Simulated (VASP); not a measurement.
# YIn5Rh (P4/mmm) in VASP: a series of runs

The runs below take YIn5Rh through single point, with PBEsol.

All numbers are computed with VASP 6.6.1; they aren't measurements. Logs are shortened: lines on timing, memory, paths and dates and some standing lists are left out, and cuts for length are marked.

## (1) The cell of the first run

It takes space group P4/mmm (No. 123, tetragonal). Conventional cell: a = 4.591 Å, b = 4.591 Å, c = 7.384 Å, α = 90.00°, β = 90.00°, γ = 90.00°. Y (site symmetry 4/mmm) has 12 In at 3.19 to 3.25 Å and 2 Rh at 3.69 Å within 4.2 Å. In (site symmetry 2mm) has 2 Rh at 2.73 Å and 7 In at 2.95 to 3.25 Å and 2 Y at 3.19 Å within 3.6 Å. Within 4.2 Å of In (site symmetry 4/mmm) lie 8 In at 3.19 Å and 4 Y at 3.25 Å. Within 3.7 Å of Rh (site symmetry 4/mmm) lie 8 In at 2.73 Å and 2 Y at 3.69 Å.

## (2) Single point, PBEsol

Contents of INCAR:

```
PREC = Accurate ; ENCUT = 520
EDIFF = 1E-6 ; ISMEAR = 0
SIGMA = 0.1 ; LREAL = F
LASPH = T ; NELM = 100
ALGO = Fast ; ISIF = 2
LWAVE = F ; LCHARG = F
GGA = PS ; NBANDS = 54
```

Contents of KPOINTS:

```
Automatic mesh
0
Gamma
  8 8 6
```

Contents of POSCAR:

```
YIn5Rh
1.0
    4.5910828466      0.0000000000      0.0000000000
    0.0000000000      4.5910828466      0.0000000000
    0.0000000000      0.0000000000      7.3842557803
Y In Rh
1 5 1
Direct
    0.0000000000      0.0000000000      0.0000000000
    0.0000000000      0.5000000000      0.3005117464
    0.0000000000      0.5000000000      0.6994882536
    0.5000000000      0.0000000000      0.3005117464
    0.5000000000      0.0000000000      0.6994882536
    0.5000000000      0.5000000000      0.0000000000
    0.0000000000      0.0000000000      0.5000000000
```

Potentials or basis: VASP PAW PBE potentials, release 64 (Y_sv, In_d, Rh_pv).

Run with:

```sh
$ cat potpaw_PBE.64/Y_sv/POTCAR potpaw_PBE.64/In_d/POTCAR potpaw_PBE.64/Rh_pv/POTCAR > POTCAR
$ mpirun -np 1 vasp_std > vasp.out
```

OUTCAR:

```text
PREC = Accurate
   ENCUT = 520
   EDIFF = 1E-6
   ISMEAR = 0
   LREAL = F
   LASPH = T
   NELM = 100
   ISIF = 2
   GGA = PS

 ion  position               nearest neighbor table
   1  0.000  0.000  0.000-   2 3.19   3 3.19   4 3.19   5 3.19   2 3.19   3 3.19   4 3.19   5 3.19
                             6 3.25   6 3.25   6 3.25   6 3.25   7 3.69   7 3.69
   2  0.000  0.500  0.301-   7 2.73   7 2.73   3 2.95   1 3.19   1 3.19   6 3.19   6 3.19   4 3.25
                             4 3.25   4 3.25   4 3.25
   3  0.000  0.500  0.699-   7 2.73   7 2.73   2 2.95   1 3.19   1 3.19   6 3.19   6 3.19   5 3.25
                             5 3.25   5 3.25   5 3.25
   4  0.500  0.000  0.301-   7 2.73   7 2.73   5 2.95   1 3.19   6 3.19   1 3.19   6 3.19   2 3.25
                             2 3.25   2 3.25   2 3.25
   5  0.500  0.000  0.699-   7 2.73   7 2.73   4 2.95   1 3.19   6 3.19   1 3.19   6 3.19   3 3.25
                             3 3.25   3 3.25   3 3.25
   6  0.500  0.500  0.000-   2 3.19   3 3.19   4 3.19   5 3.19   4 3.19   5 3.19   2 3.19   3 3.19
                             1 3.25   1 3.25   1 3.25   1 3.25
   7  0.000  0.000  0.500-   2 2.73   3 2.73   4 2.73   5 2.73   2 2.73   3 2.73   4 2.73   5 2.73
                             1 3.69   1 3.69

  LATTYP: Found a simple tetragonal cell.
 ALAT       =     4.5910828466
 C/A-ratio  =     1.6083908801

  Lattice vectors:

 A1 = (   4.5910828466,   0.0000000000,   0.0000000000)
 A2 = (   0.0000000000,   4.5910828466,   0.0000000000)
 A3 = (   0.0000000000,   0.0000000000,   7.3842557803)

Analysis of symmetry for initial positions (statically):
=====================================================================
 Subroutine PRICEL returns:
 Original cell was already a primitive cell.

 Routine SETGRP: Setting up the symmetry group for a
 simple tetragonal supercell.

 Subroutine GETGRP returns: Found 16 space group operations
 (whereof 16 operations were pure point group operations)
 out of a pool of 16 trial point group operations.

The static configuration has the point symmetry D_4h.

Analysis of symmetry for dynamics (positions and initial velocities):
=====================================================================
 Subroutine PRICEL returns:
 Original cell was already a primitive cell.

 Routine SETGRP: Setting up the symmetry group for a
 simple tetragonal supercell.

 Subroutine GETGRP returns: Found 16 space group operations
 (whereof 16 operations were pure point group operations)
 out of a pool of 16 trial point group operations.

The dynamic configuration has the point symmetry D_4h.

 Subroutine INISYM returns: Found 16 space group operations
 (whereof 16 operations are pure point group operations),
 and found     1 'primitive' translations

----------------------------------------------------------------------------------------

                                     Primitive cell

  volume of cell :     155.6457

  direct lattice vectors                    reciprocal lattice vectors
     4.591082847  0.000000000  0.000000000     0.217813538  0.000000000  0.000000000
     0.000000000  4.591082847  0.000000000     0.000000000  0.217813538  0.000000000
     0.000000000  0.000000000  7.384255780     0.000000000  0.000000000  0.135423261

  length of vectors
     4.591082847  4.591082847  7.384255780     0.217813538  0.217813538  0.135423261

  position of ions in fractional coordinates (direct lattice)
     0.000000000  0.000000000  0.000000000
     0.000000000  0.500000000  0.300511746
     0.000000000  0.500000000  0.699488254
     0.500000000  0.000000000  0.300511746
     0.500000000  0.000000000  0.699488254
     0.500000000  0.500000000  0.000000000
     0.000000000  0.000000000  0.500000000

  ion indices of the primitive-cell ions
   primitive index   ion index
                 1           1
                 2           2
                 3           3
                 4           4
                 5           5
                 6           6
                 7           7

----------------------------------------------------------------------------------------

 KPOINTS: Automatic mesh

Automatic generation of k-mesh.
 Grid dimensions read from file:
 generate k-points for:    8    8    6

 Generating k-lattice:

  Cartesian coordinates                     Fractional coordinates (reciprocal lattice)
     0.027226692  0.000000000  0.000000000     0.125000000  0.000000000  0.000000000
     0.000000000  0.027226692  0.000000000     0.000000000  0.125000000  0.000000000
     0.000000000  0.000000000  0.022570544     0.000000000  0.000000000  0.166666667

  Length of vectors
     0.027226692  0.027226692  0.022570544

  Shift w.r.t. Gamma in fractional coordinates (k-lattice)
     0.000000000  0.000000000  0.000000000

 Subroutine IBZKPT returns following result:
 ===========================================

 Found     60 irreducible k-points:

 Following reciprocal coordinates:
            Coordinates               Weight
  0.000000  0.000000  0.000000      1.000000
  0.125000  0.000000  0.000000      4.000000
  0.250000  0.000000  0.000000      4.000000
  0.375000  0.000000  0.000000      4.000000
  0.500000  0.000000  0.000000      2.000000
  0.125000  0.125000  0.000000      4.000000
[... 16 lines left out ...]
  0.375000  0.125000  0.166667     16.000000
  0.500000  0.125000  0.166667      8.000000
 [... further k-points ...]
   k-points           NKPTS =     60   k-points in BZ     NKDIM =     60   number of bands    NBANDS=     54
   number of dos      NEDOS =    301   number of ions     NIONS =      7
   total plane-waves  NPLWV =  72576
   dimension x,y,z NGX =    36 NGY =   36 NGZ =   56
   dimension x,y,z NGXF=    72 NGYF=   72 NGZF=  112
   ions per type =               1   5   1
   NGX,Y,Z   is equivalent  to a cutoff of  13.04, 13.04, 12.61 a.u.
   NGXF,Y,Z  is equivalent  to a cutoff of  26.07, 26.07, 25.22 a.u.
 SYSTEM =  unknown system
   PREC   = accura    normal or accurate (medium, high low for compatibility)
   ISTART =      0    job   : 0-new  1-cont  2-samecut
   ICHARG =      2    charge: 1-file 2-atom 10-const
   ISPIN  =      1    spin polarized calculation?
   LNONCOLLINEAR =      F non collinear calculations
   LSORBIT =      F    spin-orbit coupling
   LASPH  =      T    aspherical Exc in radial PAW
   ENCUT  =  520.0 eV  38.22 Ry    6.18 a.u.   8.54  8.54 13.73*2*pi/ulx,y,z
   NELM   =    100;   NELMIN=  2; NELMDL= -5     # of ELM steps
   EDIFF  = 0.1E-05   stopping-criterion for ELM
   LREAL  =      F    real-space projection
   EDIFFG = 0.1E-04   stopping-criterion for IOM
   NSW    =      0    number of steps for IOM
   IBRION =     -1    ionic relax: 0-MD 1-quasi-New 2-CG
   NFREE  =      0    steps in history (QN), initial steepest desc. (CG)
   ISIF   =      2    stress and relaxation
   ISYM   =      2    0-nonsym 1-usesym 2-fastsym
   POTIM  = 0.5000    time-step for ionic-motion
   TEBEG  =    0.0;   TEEND  =   0.0 temperature during run
   PSTRESS=    0.0 pullay stress
   NELECT =      91.0000    total number of electrons
   NUPDOWN=      -1.0000    fix difference up-down
   EMIN   =  10.00;   EMAX   =-10.00  energy-range for DOS
   EFERMI =   0.00;   METHOD = LEGACY
   ISMEAR =     0;   SIGMA  =   0.10  broadening in eV -4-tet -1-fermi 0-gaus
   EFERMI_NEDOS =   21; number of points for ismear=-14 and -15
   IALGO  =     68    algorithm
   IMIX   =      4    mixing-type and parameters
     AMIX     =   0.40;   BMIX     =  1.00
     AMIX_MAG =   1.60;   BMIX_MAG =  1.00
  volume/ion in A,a.u.               =      22.24       150.05
  Fermi-wavevector in a.u.,A,eV,Ry     =   1.368914  2.586873 25.496320  1.873927
  Thomas-Fermi vector in A             =   2.494836
   LORBIT       =      0    0 simple, 1 ext, 2 COOP (PROOUT), +10 PAW based schemes
   GGA     = PS    functional components
   LHFCALC =     F    Hartree Fock is set to
   AEXX    =    0.0000 exact exchange contribution
   IVDW    =     0    specifies the selected vdW correction
   LEPSILON=     F    determine dielectric tensor
   LRPA    =     F    only Hartree local field effects (RPA)
 non-spin polarized calculation
 RMM-DIIS sequential band-by-band and
 Gauss-broadening in eV      SIGMA  =   0.10
  energy-cutoff  :      520.00
  volume of cell :      155.65
 maximum number of plane-waves:      4225
 NGX is ok and might be reduce to    36
   NGX = 17   NGY = 17   NGZ = 27

 number of electron      90.9999967 magnetization

 Free energy of the ion-electron system (eV)
  ---------------------------------------------------
  ext. energy  EPLUGINS =         0.00000000
  ---------------------------------------------------
  free energy    TOTEN  =       -33.18891288 eV

  energy without entropy =      -33.17723850  energy(sigma->0) =      -33.18307569

 E-fermi :   8.2722     XC(G=0): -11.1397

 val. band max:        8.2466234959   @ k =   0.5000   0.2500   0.3333
 cond. band min:       8.2807909476   @ k =   0.1250   0.0000   0.3333
 fundamental gap:      0.0341674517
 Fermi energy:         8.2721755774

 k-point     1 :       0.0000    0.0000    0.0000
  band No.  band energies     occupation
      1     -37.8018      2.00000
      2     -37.8018      2.00000
      3     -37.7616      2.00000
      4     -34.4297      2.00000
      5     -14.5179      2.00000
      6     -14.5091      2.00000
[... 46 lines left out ...]
     53      11.4299      0.00000
     54      12.3231      0.00000

 k-point     2 :       0.1250    0.0000    0.0000
  band No.  band energies     occupation
      1     -37.8019      2.00000
      2     -37.8018      2.00000
      3     -37.7616      2.00000
      4     -34.4296      2.00000
      5     -14.5174      2.00000
      6     -14.5147      2.00000
[... 46 lines left out ...]
     53      11.6097      0.00000
     54      11.7762      0.00000
[... 1195 lines left out ...]
     53      11.8609      0.00000
     54      12.1786      0.00000

 k-point    24 :       0.5000    0.1250    0.1667
  band No.  band energies     occupation
      1     -37.8024      2.00000
      2     -37.8019      2.00000
      3     -37.7612      2.00000
      4     -34.4287      2.00000
      5     -14.5456      2.00000
      6     -14.5156      2.00000
[... 46 lines left out ...]
     53      11.7943      0.00000
     54      12.1853      0.00000

 [... further k-points ...]
[... 5 lines left out ...]
  --------------------------------------------------------------------------------------
  -------------------------------------------------------------------------------------
  Total        0.0028514      0.0028514      0.0028031      0.0000000      0.0000000      0.0000000
  in kB        0.0293517      0.0293517      0.0288544      0.0000000      0.0000000      0.0000000
  external PRESSURE =       0.0291860 kB  Pullay stress =       0.0000000 kB

 VOLUME and BASIS-vectors are now :
 -----------------------------------------------------------------------------
  energy-cutoff  :      520.00
  volume of cell :      155.65
      direct lattice vectors                 reciprocal lattice vectors
     4.591082847  0.000000000  0.000000000     0.217813538  0.000000000  0.000000000
     0.000000000  4.591082847  0.000000000     0.000000000  0.217813538  0.000000000
     0.000000000  0.000000000  7.384255780     0.000000000  0.000000000  0.135423261

 POSITION                                       TOTAL-FORCE (eV/Angst)
 -----------------------------------------------------------------------------------
      0.00000      0.00000      0.00000        -0.000000     -0.000000      0.000000
      0.00000      2.29554      2.21906        -0.000000      0.000000     -0.005644
      0.00000      2.29554      5.16520         0.000000      0.000000      0.005644
      2.29554      0.00000      2.21906         0.000000     -0.000000     -0.005644
      2.29554      0.00000      5.16520        -0.000000     -0.000000      0.005644
      2.29554      2.29554      0.00000        -0.000000     -0.000000      0.000000
      0.00000      0.00000      3.69213        -0.000000     -0.000000      0.000000
 -----------------------------------------------------------------------------------
    total drift:                                0.000000      0.000000      0.000000

  FREE ENERGIE OF THE ION-ELECTRON SYSTEM (eV)
  ---------------------------------------------------
  free  energy   TOTEN  =       -33.1889128783 eV

  energy  without entropy=      -33.1772385025  energy(sigma->0) =      -33.18307569
```

Run time: 18 min. Hardware: 1 thread of Intel Xeon 8259CL, shared host; peak memory 0.55 GiB.

Results:

| Item | Value |
| --- | --- |
| Free energy | -33.1889 eV |
| Pressure | 0.0 GPa |
| Largest force | 0.006 eV/Å |
| Band gap on the k mesh | zero (an odd number of electrons rules out a gap without spin polarisation) |

Forces in eV/Å, atoms in the order of the input:
```
Y    0.000  0.000  0.000
In   0.000  0.000 -0.006
In   0.000  0.000  0.006
In   0.000  0.000 -0.006
In   0.000  0.000  0.006
In   0.000  0.000  0.000
Rh   0.000  0.000  0.000
```

Caveat: the PAW data sets were made with another functional, which shifts forces and pressure a little; spin-orbit coupling is left out, which moves the levels of the heavy elements.

## (3) Single point, PBEsol (22.90 Å³/atom)

This run uses another cell than the first one, of 22.90 Å³/atom.

Contents of INCAR:

```
SYSTEM = YIn5Rh
ALGO     = Fast           ! electronic algorithm
EDIFF    = 1E-6           ! SCF threshold, eV
ENCUT    = 520            ! plane-wave cutoff, eV
GGA      = PS             ! functional
ISIF     = 2              ! what is computed and relaxed
ISMEAR   = 0              ! smearing method
LASPH    = .TRUE.         ! aspherical terms in the spheres
LCHARG   = .FALSE.        ! write CHGCAR
LREAL    = .FALSE.        ! projectors in reciprocal space
LWAVE    = .FALSE.        ! write WAVECAR
NBANDS   = 54             ! bands
NELM     = 100            ! most SCF steps
PREC     = Accurate       ! precision mode
SIGMA    = 0.1            ! smearing width, eV
```

Contents of KPOINTS:

```
k-points
0
G
  8 8 6
  0 0 0
```

Contents of POSCAR:

```
YIn5Rh
1.0
    4.6381345603      0.0000000000      0.0000000000
    0.0000000000      4.6381345603      0.0000000000
    0.0000000000      0.0000000000      7.4522519192
Y In Rh
1 5 1
Direct
    0.0000000000      0.0000000000      0.0000000000
    0.0000000000      0.5000000000      0.3015091251
    0.0000000000      0.5000000000      0.6984908749
    0.5000000000      0.0000000000      0.3015091251
    0.5000000000      0.0000000000      0.6984908749
    0.5000000000      0.5000000000      0.0000000000
    0.0000000000      0.0000000000      0.5000000000
```

Potentials or basis: VASP PAW PBE potentials, release 64 (Y_sv, In_d, Rh_pv).

Run with:

```sh
$ cat potpaw_PBE.64/Y_sv/POTCAR potpaw_PBE.64/In_d/POTCAR potpaw_PBE.64/Rh_pv/POTCAR > POTCAR
$ mpirun -np 1 vasp_std > vasp.out
```

Run time: 15 min. Hardware: 1 thread of Intel Xeon 8259CL, shared host; peak memory 0.56 GiB.

Results (log left out):

* Free energy: -33.1581 eV
* Pressure: -2.2 GPa
* Largest force: 0.004 eV/Å
* Band gap on the k mesh: zero (an odd number of electrons rules out a gap without spin polarisation)

Forces in eV/Å, atoms in the order of the input:
```
Y    0.000  0.000  0.000
In   0.000  0.000 -0.004
In   0.000  0.000  0.004
In   0.000  0.000 -0.004
In   0.000  0.000  0.004
In   0.000  0.000  0.000
Rh   0.000  0.000  0.000
```

Levels at points of the mesh, in eV from the Fermi level:
```csv
k point,band 43,band 44,band 45,band 46,band 47,band 48
"(0.00, 0.00, 0.00)",-1.80,-0.75,0.59,0.59,1.20,1.55
"(0.50, 0.00, 0.00)",-1.77,-0.99,0.54,0.83,1.10,1.68
"(0.50, 0.50, 0.00)",-2.25,-2.00,-1.86,-1.29,-1.29,0.26
"(0.00, 0.00, 0.50)",-1.72,-1.18,-0.02,-0.02,0.16,1.89
"(0.50, 0.00, 0.50)",-1.37,-1.14,-0.42,0.14,0.43,1.16
"(0.50, 0.50, 0.50)",-2.00,-1.85,-1.25,-0.82,-0.82,0.74
```

Caveat: the PAW data sets were made with another functional, which shifts forces and pressure a little; spin-orbit coupling is left out, which moves the levels of the heavy elements.

The gap in the log of VASP goes by the Fermi energy; the results here count the filled bands.